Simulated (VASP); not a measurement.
# Si (I4/mmm) in VASP: a series of runs

Si is run at these levels: PBE; tasks: single point.

Program: VASP 6.6.1. These are calculated values, not measurements. Logs are shortened: lines on timing, memory, paths and dates and some standing lists are left out, and cuts for length are marked.

### Step 1. The cell of the first run

It takes space group I4/mmm (No. 139, tetragonal). Conventional cell: a = 6.544 Å, b = 6.544 Å, c = 3.972 Å, α = 90.00°, β = 90.00°, γ = 90.00°. Within 3.1 Å of Si (site symmetry m2m) lie 4 Si at 2.34 to 2.38 Å.

### Step 2. Single point, PBE

File INCAR:

```
SYSTEM = Si
PREC = Accurate
ENCUT = 500
EDIFF = 1E-6
ISMEAR = 0
SIGMA = 0.03
LREAL = .FALSE.
LASPH = .TRUE.
NELM = 120
ALGO = Normal
ISIF = 2
LWAVE = .FALSE.
LCHARG = .FALSE.
GGA = PE
NBANDS = 16
GGA_COMPAT = .FALSE.
```

File KPOINTS:

```
Automatic mesh
0
G
  4 4 4
  0 0 0
```

File POSCAR:

```
Si
1.0
   -3.2717987109      3.2717987109      1.9859427176
    3.2717987109     -3.2717987109      1.9859427176
    3.2717987109      3.2717987109     -1.9859427176
Si
4
Direct
    0.1788010600      0.1788010600      0.3576021200
    0.8211989400      0.8211989400      0.6423978800
    0.1788010600      0.8211989400      0.0000000000
    0.8211989400      0.1788010600      0.0000000000
```

Potentials or basis: VASP PAW PBE potentials, release 64 (Si).

Command:

```sh
$ cat potpaw_PBE.64/Si/POTCAR > POTCAR
$ mpirun -np 1 vasp_std > vasp.out
```

OUTCAR:

```text
SYSTEM = Si
   PREC = Accurate
   ENCUT = 500
   EDIFF = 1E-6
   ISMEAR = 0
   LREAL = .FALSE.
   LASPH = .TRUE.
   NELM = 120
   ISIF = 2
   GGA = PE

 ion  position               nearest neighbor table
   1  0.179  0.179  0.358-   3 2.34   4 2.34   2 2.38   2 2.38
   2  0.821  0.821  0.642-   3 2.34   4 2.34   1 2.38   1 2.38
   3  0.179  0.821  0.000-   1 2.34   2 2.34   4 2.38   4 2.38
   4  0.821  0.179  0.000-   1 2.34   2 2.34   3 2.38   3 2.38

  LATTYP: Found a body centered tetragonal cell.
 ALAT       =     6.5435974218
 C/A-ratio  =     0.6069880494

  Lattice vectors:

 A1 = (  -3.2717987109,   3.2717987109,   1.9859427176)
 A2 = (   3.2717987109,  -3.2717987109,   1.9859427176)
 A3 = (   3.2717987109,   3.2717987109,  -1.9859427176)

Analysis of symmetry for initial positions (statically):
=====================================================================
 Subroutine PRICEL returns:
 Original cell was already a primitive cell.

 Routine SETGRP: Setting up the symmetry group for a
 body centered tetragonal supercell.

 Subroutine GETGRP returns: Found 16 space group operations
 (whereof 16 operations were pure point group operations)
 out of a pool of 16 trial point group operations.

The static configuration has the point symmetry D_4h.

Analysis of symmetry for dynamics (positions and initial velocities):
=====================================================================
 Subroutine PRICEL returns:
 Original cell was already a primitive cell.

 Routine SETGRP: Setting up the symmetry group for a
 body centered tetragonal supercell.

 Subroutine GETGRP returns: Found 16 space group operations
 (whereof 16 operations were pure point group operations)
 out of a pool of 16 trial point group operations.

The dynamic configuration has the point symmetry D_4h.

 Subroutine INISYM returns: Found 16 space group operations
 (whereof 16 operations are pure point group operations),
 and found     1 'primitive' translations

----------------------------------------------------------------------------------------

                                     Primitive cell

  volume of cell :      85.0354

  direct lattice vectors                    reciprocal lattice vectors
    -3.271798711  3.271798711  1.985942718     0.000000000  0.152821137  0.251769598
     3.271798711 -3.271798711  1.985942718     0.152821137  0.000000000  0.251769598
     3.271798711  3.271798711 -1.985942718     0.152821137  0.152821137  0.000000000

  length of vectors
     5.035206261  5.035206261  5.035206261     0.294520340  0.294520340  0.216121725

  position of ions in fractional coordinates (direct lattice)
     0.178801060  0.178801060  0.357602120
     0.821198940  0.821198940  0.642397880
     0.178801060  0.821198940  0.000000000
     0.821198940  0.178801060  0.000000000

  ion indices of the primitive-cell ions
   primitive index   ion index
                 1           1
                 2           2
                 3           3
                 4           4

----------------------------------------------------------------------------------------

 KPOINTS: Automatic mesh

Automatic generation of k-mesh.
 Grid dimensions read from file:
 generate k-points for:    4    4    4

 Generating k-lattice:

  Cartesian coordinates                     Fractional coordinates (reciprocal lattice)
     0.000000000  0.038205284  0.062942400     0.250000000  0.000000000  0.000000000
     0.038205284  0.000000000  0.062942400     0.000000000  0.250000000  0.000000000
     0.038205284  0.038205284  0.000000000     0.000000000  0.000000000  0.250000000

  Length of vectors
     0.073630085  0.073630085  0.054030431

  Shift w.r.t. Gamma in fractional coordinates (k-lattice)
     0.000000000  0.000000000  0.000000000

 Subroutine IBZKPT returns following result:
 ===========================================

 Found     13 irreducible k-points:

 Following reciprocal coordinates:
            Coordinates               Weight
  0.000000  0.000000  0.000000      1.000000
  0.250000  0.000000 -0.000000      8.000000
  0.500000  0.000000 -0.000000      4.000000
  0.250000  0.250000 -0.000000      8.000000
  0.500000  0.250000 -0.000000     16.000000
 -0.250000  0.250000  0.000000      4.000000
  0.500000  0.500000 -0.000000      2.000000
  0.250000  0.250000  0.250000      2.000000
 -0.250000  0.250000  0.250000      4.000000
  0.500000  0.500000  0.250000      4.000000
 -0.250000  0.500000  0.250000      8.000000
 -0.250000 -0.250000  0.250000      2.000000
  0.500000  0.500000  0.500000      1.000000
   k-points           NKPTS =     13   k-points in BZ     NKDIM =     13   number of bands    NBANDS=     16
   number of dos      NEDOS =    301   number of ions     NIONS =      4
   total plane-waves  NPLWV =  64000
   dimension x,y,z NGX =    40 NGY =   40 NGZ =   40
   dimension x,y,z NGXF=    80 NGYF=   80 NGZF=   80
   ions per type =               4
   NGX,Y,Z   is equivalent  to a cutoff of  13.21, 13.21, 13.21 a.u.
   NGXF,Y,Z  is equivalent  to a cutoff of  26.41, 26.41, 26.41 a.u.
 SYSTEM =  Si
   PREC   = accura    normal or accurate (medium, high low for compatibility)
   ISTART =      0    job   : 0-new  1-cont  2-samecut
   ICHARG =      2    charge: 1-file 2-atom 10-const
   ISPIN  =      1    spin polarized calculation?
   LNONCOLLINEAR =      F non collinear calculations
   LSORBIT =      F    spin-orbit coupling
   LASPH  =      T    aspherical Exc in radial PAW
   ENCUT  =  500.0 eV  36.75 Ry    6.06 a.u.   9.18  9.18  9.18*2*pi/ulx,y,z
   NELM   =    120;   NELMIN=  2; NELMDL= -5     # of ELM steps
   EDIFF  = 0.1E-05   stopping-criterion for ELM
   LREAL  =      F    real-space projection
   EDIFFG = 0.1E-04   stopping-criterion for IOM
   NSW    =      0    number of steps for IOM
   IBRION =     -1    ionic relax: 0-MD 1-quasi-New 2-CG
   NFREE  =      0    steps in history (QN), initial steepest desc. (CG)
   ISIF   =      2    stress and relaxation
   ISYM   =      2    0-nonsym 1-usesym 2-fastsym
   POTIM  = 0.5000    time-step for ionic-motion
   TEBEG  =    0.0;   TEEND  =   0.0 temperature during run
   PSTRESS=    0.0 pullay stress
   NELECT =      16.0000    total number of electrons
   NUPDOWN=      -1.0000    fix difference up-down
   EMIN   =  10.00;   EMAX   =-10.00  energy-range for DOS
   EFERMI =   0.00;   METHOD = LEGACY
   ISMEAR =     0;   SIGMA  =   0.03  broadening in eV -4-tet -1-fermi 0-gaus
   EFERMI_NEDOS =   21; number of points for ismear=-14 and -15
   IALGO  =     38    algorithm
   IMIX   =      4    mixing-type and parameters
     AMIX     =   0.40;   BMIX     =  1.00
     AMIX_MAG =   1.60;   BMIX_MAG =  1.00
  volume/ion in A,a.u.               =      21.26       143.46
  Fermi-wavevector in a.u.,A,eV,Ry     =   0.938098  1.772748 11.973506  0.880028
  Thomas-Fermi vector in A             =   2.065276
   LORBIT       =      0    0 simple, 1 ext, 2 COOP (PROOUT), +10 PAW based schemes
   GGA     = PE    functional components
   LHFCALC =     F    Hartree Fock is set to
   AEXX    =    0.0000 exact exchange contribution
   IVDW    =     0    specifies the selected vdW correction
   LEPSILON=     F    determine dielectric tensor
   LRPA    =     F    only Hartree local field effects (RPA)
 non-spin polarized calculation
 Gauss-broadening in eV      SIGMA  =   0.03
  energy-cutoff  :      500.00
  volume of cell :       85.04
 maximum number of plane-waves:      2176
 NGX is ok and might be reduce to    40
   NGX = 19   NGY = 19   NGZ = 19

 number of electron      16.0000000 magnetization

 Free energy of the ion-electron system (eV)
  ---------------------------------------------------
  ext. energy  EPLUGINS =         0.00000000
  ---------------------------------------------------
  free energy    TOTEN  =       -21.16367023 eV

  energy without entropy =      -21.16314130  energy(sigma->0) =      -21.16340576

 E-fermi :   5.5259     XC(G=0):  -9.0874

 val. band max:        5.5258633021   @ k =   0.5000   0.5000   0.5000
 cond. band min:       5.5258633092   @ k =   0.5000   0.5000   0.5000
 fundamental gap:      0.0000000071
 Fermi energy:         5.5258633057

 k-point     1 :       0.0000    0.0000    0.0000
  band No.  band energies     occupation
      1      -6.6106      2.00000
      2      -2.0107      2.00000
      3      -0.1113      2.00000
      4      -0.1113      2.00000
      5       1.6679      2.00000
      6       3.7680      2.00000
[... 8 lines left out ...]
     15      10.5094      0.00000
     16      12.3954      0.00000

 k-point     2 :       0.2500    0.0000   -0.0000
  band No.  band energies     occupation
      1      -5.9797      2.00000
      2      -2.1742      2.00000
      3      -1.1097      2.00000
      4       0.2645      2.00000
      5       1.7732      2.00000
      6       2.0414      2.00000
[... 8 lines left out ...]
     15      11.4459      0.00000
     16      11.5280      0.00000

 k-point     3 :       0.5000    0.0000   -0.0000
  band No.  band energies     occupation
      1      -4.8125      2.00000
      2      -2.7922      2.00000
      3      -2.0247      2.00000
      4      -0.5209      2.00000
      5       1.1280      2.00000
      6       1.9687      2.00000
[... 8 lines left out ...]
     15      11.1610      0.00000
     16      13.1931      0.00000

 k-point     4 :       0.2500    0.2500   -0.0000
  band No.  band energies     occupation
      1      -4.8254      2.00000
      2      -2.4714      2.00000
      3      -2.3718      2.00000
      4      -0.6038      2.00000
      5       1.0772      2.00000
      6       2.7650      2.00000
[... 8 lines left out ...]
     15      12.4809      0.00000
     16      12.9864      0.00000
[... 115 lines left out ...]
 k-point    11 :      -0.2500    0.5000    0.2500
  band No.  band energies     occupation
      1      -4.7452      2.00000
      2      -3.5249      2.00000
      3      -2.9264      2.00000
      4       0.6674      2.00000
      5       1.3719      2.00000
      6       2.1875      2.00000
[... 8 lines left out ...]
     15      11.4515      0.00000
     16      11.9962      0.00000

 k-point    12 :      -0.2500   -0.2500    0.2500
  band No.  band energies     occupation
      1      -4.9480      2.00000
      2      -2.2374      2.00000
      3      -2.2374      2.00000
      4       0.1461      2.00000
      5       0.1667      2.00000
      6       2.3027      2.00000
[... 8 lines left out ...]
     15      11.4896      0.00000
     16      11.5411      0.00000

 k-point    13 :       0.5000    0.5000    0.5000
  band No.  band energies     occupation
      1      -4.2236      2.00000
      2      -4.2236      2.00000
      3      -3.8551      2.00000
      4       0.4609      2.00000
      5       2.1710      2.00000
      6       5.1721      2.00000
[... 8 lines left out ...]
     15      10.3059      0.00000
     16      12.3099      0.00000

------------------------ aborting loop because EDIFF is reached ----------------------------------------

  FORCE on cell =-STRESS in cart. coord.  units (eV):
  Direction    XX          YY          ZZ          XY          YZ          ZX
  --------------------------------------------------------------------------------------
  -------------------------------------------------------------------------------------
  Total        1.9487642      1.9487642     -1.7591245      0.0000000      0.0000000      0.0000000
  in kB       36.7172387     36.7172387    -33.1441813      0.0000000      0.0000000      0.0000000
  external PRESSURE =      13.4300987 kB  Pullay stress =       0.0000000 kB

 VOLUME and BASIS-vectors are now :
 -----------------------------------------------------------------------------
  energy-cutoff  :      500.00
  volume of cell :       85.04
      direct lattice vectors                 reciprocal lattice vectors
    -3.271798711  3.271798711  1.985942718     0.000000000  0.152821137  0.251769598
     3.271798711 -3.271798711  1.985942718     0.152821137  0.000000000  0.251769598
     3.271798711  3.271798711 -1.985942718     0.152821137  0.152821137  0.000000000

 POSITION                                       TOTAL-FORCE (eV/Angst)
 -----------------------------------------------------------------------------------
      1.17000      1.17000     -0.00000         0.420844      0.420844      0.000000
      2.10180      2.10180      1.98594        -0.420844     -0.420844     -0.000000
      2.10180     -2.10180      1.98594        -0.420844      0.420844     -0.000000
     -2.10180      2.10180      1.98594         0.420844     -0.420844     -0.000000
 -----------------------------------------------------------------------------------
    total drift:                               -0.000000     -0.000000      0.000000

  FREE ENERGIE OF THE ION-ELECTRON SYSTEM (eV)
  ---------------------------------------------------
  free  energy   TOTEN  =       -21.1636702265 eV

  energy  without entropy=      -21.1631412988  energy(sigma->0) =      -21.16340576
```

It took 20 s on 1 thread of Intel Xeon Platinum 8259CL at 2.50GHz (Skylake/Cascade Lake), shared host; peak memory 0.22 GiB.

Results:

- Free energy: -21.1637 eV
- Pressure: 1.3 GPa
- Largest force: 0.595 eV/Å
- Band gap on the k mesh: zero (filled and empty bands touch)

Forces in eV/Å, atoms in the order of the input:
```
Si   0.421  0.421  0.000
Si  -0.421 -0.421  0.000
Si  -0.421  0.421  0.000
Si   0.421 -0.421  0.000
```

Stress tensor (GPa, compression positive):
```
 3.67  0.00  0.00
 0.00  3.67  0.00
 0.00  0.00 -3.31
```

Caveat: the k points lie up to 0.46 Å⁻¹ apart.

[end of part 1 of 2]
